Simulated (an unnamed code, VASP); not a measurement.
# SnS2 (Berndtite-2T) in two plane-wave programs, part 2 of 2

One calculation is typed for both programs; each brings its own data sets. How far apart do they land? Of the first pair: The cell is taken from a series of runs on this material, whose earlier steps may have relaxed, scaled, displaced or heated it; both programs get it as it stands.

VASP 6.6.1 and the unnamed code.

So far: Starting point; VASP: relaxation of cell and atoms, PBE with D4; the unnamed code: relaxation of cell and atoms, PBE with D4; Side by side.

### 5. The unnamed code: relaxation of cell and atoms, BLYP

Level of this step: the unnamed code beside VASP: Kohn-Sham DFT, plane waves, BLYP (unnamed code).

The relaxed volume is the usual yardstick between codes: in a stiff, nearly cubic crystal its relative difference is about their pressure difference at one cell divided by the bulk modulus.

The two relaxations start from unlike cells of this crystal, so only their ends are compared.

input.yaml reads:

```yaml
crystal:
  lattice:
    - [3.639, 0.0, 0.0]
    - [-1.8195, 3.1514664444, 0.0]
    - [0.0, 0.0, 5.868]
  atoms:
    - { symbol: Sn, position: [0.0, 0.0, 0.0] }
    - { symbol: S, position: [0.3333333333, 0.6666666667, 0.25] }
    - { symbol: S, position: [0.6666666667, 0.3333333333, 0.75] }
kpoints:
  mp_grid: { grid: [9, 9, 4] }
hamiltonian:
  xc: blyp
scf:
  occupations: { method: gaussian, width: 0.02 }
output:
  forces: true
  stress: true
  eigenvalues: true
relax:
  adjacent_minimum: "off"
  f_tol: 0.005
  max_steps: 60
  cell: { stress_tol: 0.03 }
```

Command:

```
$ dft run input.yaml --threads 4 --pin off --max-ram 8192MiB --backend cpu --events-out ev --progress --plain --runs-dir out
```

Numbers of over 12 decimals in the logs are rounded to 6 here.

What it wrote:

```text
[...]
Crystal: 3 atoms, lattice volume = 67.295 Å³
Basis set: ecut = 420 eV, 1315 PW (Γ), exchange–correlation on 50×50×80 points (8 copies of the dense FFT grid, shifted against one another)
Bands: 17, of which v1, the nominal top of the filled ones, is band 13 counted from 1 (12 counted from 0)
Symmetry: 12 space group operations
[...]
k-points: 43 of 324
[...]
--- Relaxed structure (26 steps of the walk, 26 accepted, 4 SCFs on fresh bases) ---
[...]
cell:  # Å, volume = 118.7041 Å³
    - [3.795644, 0, 1.7894570464295067e-16]
    - [-1.897822, 3.287124, -8.947285232147531e-17]
    - [2.885554808574055e-16, 0, 9.514022]
  atoms:
    - { symbol: Sn, position: [0, 0, 3.4489503328327787e-19] }
    - { symbol: S, position: [0.333333, 0.666667, 0.155963] }
    - { symbol: S, position: [0.666667, 0.333333, 0.844037] }
[key lines of the parts left out:]
SCF converged after 6 iterations
Free energy (F): -7854.821391 eV
Fermi energy:    1.686269 eV
P = ⅓ Tr σ = -0.0034 GPa (-0.034 kbar)
```

Elapsed: 28 s, on 4 threads of Arm Neoverse V2, shared host; peak memory 0.45 GiB.

### 6. VASP: relaxation of cell and atoms, BLYP

Its own start cell and the same functional (in two slightly different forms), mesh and smearing now go to VASP, with its own data sets.

INCAR reads:

```
SYSTEM = SnS2
PREC = Accurate
ENCUT = 500
EDIFF = 1E-07
NELM = 120
ISMEAR = 0
SIGMA = 0.02
LREAL = .FALSE.
ALGO = Normal
GGA = B5
ALDAX = 1
AGGAX = 1
AGGAC = 1
ALDAC = 0
NBANDS = 19
LORBIT = 11
LWAVE = .FALSE.
LCHARG = .FALSE.
ISIF = 3
IBRION = 2
NSW = 80
EDIFFG = -0.005
LASPH = .TRUE.
GGA_COMPAT = .FALSE.
NELMIN = 4
EFERMI = MIDGAP
KPAR = 2
```

POSCAR reads:

```
SnS2
1.0
    3.7928320649      0.0000000000      0.0000000000
   -1.8964160324      3.2846884227      0.0000000000
    0.0000000000      0.0000000000      7.4442922039
Sn S
1 2
Direct
    0.0000000000      0.0000000000      0.0000000000
    0.3333334391      0.6666668782      0.1992533063
    0.6666667196      0.3333334391      0.8007466937
```

KPOINTS reads:

```
Automatic mesh
0
Gamma
9 9 4
0 0 0
```

PAW data sets: Sn_d and S (PBE family, release 64).

Command:

```
$ mpirun -np 2 vasp_std
```

What it wrote:

```text
[banner, memory and clock lines left out]
running    2 mpi-ranks, on    1 nodes
[...]
|                                                                             |
|               ----> ADVICE to this user running VASP <----                  |
|                                                                             |
|     You enforced a specific xc type in the INCAR file but a different       |
|     [... a line on the potential file left out ...]
|     I HOPE YOU KNOW WHAT YOU ARE DOING!                                     |
|                                                                             |

 LDA part: xc-table for (Slater(with rela. corr.)+VWN5), standard interpolation
 POSCAR, INCAR and KPOINTS ok, starting setup
[...]
entering main loop
       N       E                     dE             d eps       ncg     rms          rms(c)
DAV:   1     0.208386017281E+03    0.20839E+03   -0.11926E+04  1640   0.142E+03
DAV:   2     0.129788509120E+02   -0.19541E+03   -0.18950E+03  1874   0.361E+02
DAV:   3    -0.111813512073E+02   -0.24160E+02   -0.23946E+02  1921   0.121E+02
DAV:   4    -0.121173598932E+02   -0.93601E+00   -0.93412E+00  2088   0.259E+01
[...]
DAV:  13    -0.114667751529E+02   -0.13480E-05   -0.31755E-06  1778   0.143E-02    0.434E-03
DAV:  14    -0.114667750472E+02    0.10572E-06   -0.28175E-07  1876   0.331E-03    0.104E-03
DAV:  15    -0.114667750755E+02   -0.28251E-07   -0.11203E-07  1454   0.218E-03
   1 F= -.11466775E+02 E0= -.11466775E+02  d E =-.114668E+02
[... from here on, the cycles between the ionic steps are left out ...]
   2 F= -.11466803E+02 E0= -.11466803E+02  d E =-.281027E-04
   3 F= -.11466809E+02 E0= -.11466809E+02  d E =-.342410E-04
  20 F= -.11469179E+02 E0= -.11469179E+02  d E =-.122124E-02
  21 F= -.11469483E+02 E0= -.11469483E+02  d E =-.152537E-02
  22 F= -.11469697E+02 E0= -.11469697E+02  d E =-.213909E-03
  23 F= -.11470044E+02 E0= -.11470044E+02  d E =-.560467E-03
  24 F= -.11470338E+02 E0= -.11470338E+02  d E =-.294643E-03
  25 F= -.11470338E+02 E0= -.11470338E+02  d E =-.294469E-03
  26 F= -.11470337E+02 E0= -.11470337E+02  d E =-.293066E-03
  27 F= -.11470357E+02 E0= -.11470357E+02  d E =-.203319E-04
  28 F= -.11470360E+02 E0= -.11470360E+02  d E =-.237587E-04
[...]
reached required accuracy - stopping structural energy minimisation
```

From OUTCAR (step 6):

```text
  Total        0.0010004      0.0010004     -0.0111245      0.0000000      0.0000000     -0.0000000
  in kB        0.0153746      0.0153746     -0.1709589      0.0000000      0.0000000     -0.0000000
  external PRESSURE =      -0.0467365 kB  Pullay stress =       0.0000000 kB

 POSITION                                       TOTAL-FORCE (eV/Angst)
 -----------------------------------------------------------------------------------
     -0.00000      0.00000      0.00000         0.000000     -0.000000      0.000000
      0.00000      2.18953      1.48433         0.000000     -0.000000     -0.003420
      1.89619      1.09476      6.88610        -0.000000      0.000000      0.003420
 -----------------------------------------------------------------------------------
    total drift:                               -0.000000     -0.000551      0.000000

  FREE ENERGIE OF THE ION-ELECTRON SYSTEM (eV)
  ---------------------------------------------------
  free  energy   TOTEN  =       -11.4703603314 eV

  energy  without entropy=      -11.4703603314  energy(sigma->0) =      -11.47036033

[... 2 parts as in an earlier step ...]

[... 2 further parts left out ...]
[key lines of the parts left out:]
E-fermi :   1.5771
```

The PAW data sets were made with PBE, which is usual practice but a small mismatch for other functionals. After so large a change of volume the plane waves of the start cell no longer fit, so the final stress carries a basis-set error.

### 7. Comparison

What differs besides the data sets and the points named for the pairs above, as far as they apply: the unnamed code makes its cores anew for this functional, VASP keeps those of its PBE data sets; VASP's log shows a relativistic correction to its local exchange, the unnamed code's none. Total energies have different zeros and are not compared.

Both answers:

| quantity | unnamed code | VASP | difference |
| --- | --- | --- | --- |
| volume (Å³) | 118.70 | 104.26 | +13.86 % |
| edge a after relaxation, in the typed setting (Å) | 3.796 | 3.792 | +0.08 % |
| edge c after relaxation, in the typed setting (Å) | 9.514 | 8.370 | +13.66 % |

### 8. Results

| Item | Value |
| --- | --- |
| difference in volume (relaxation of cell and atoms, PBE with D4) | 0.33 % |
| difference in volume (relaxation of cell and atoms, BLYP) | 14 % |

The difference in volume is 14 % (relaxation of cell and atoms, BLYP), beyond the 1.2 % picked in this series as the mark of a large difference, as far as the stopping tolerances let one tell. The two walks of the relaxation of cell and atoms, BLYP pair probably ended in different structures or states, so their differences don't measure the programs' agreement. What causes the difference of the relaxation of cell and atoms, BLYP pair stays open here. 1 further pair of this series is not shown here. Such differences can come from data sets, numerical settings and the points named under the comparisons, not from the functional's error against experiment.

[Lines on the potential files, build, host, timing and source positions are cut from VASP's logs without a mark.]

[Logs are printed without paths, hosts, clocks, repeated set-up lines and the standing remarks that a program may print on its own settings, such as how far it seeks lower states.]

[Hosts, paths, dates, database ids (printed as entryN), source tags and the programs' standing remarks are cut or masked in the printed files.]

[VASP runs that did not converge can be left out without a line of their own.]
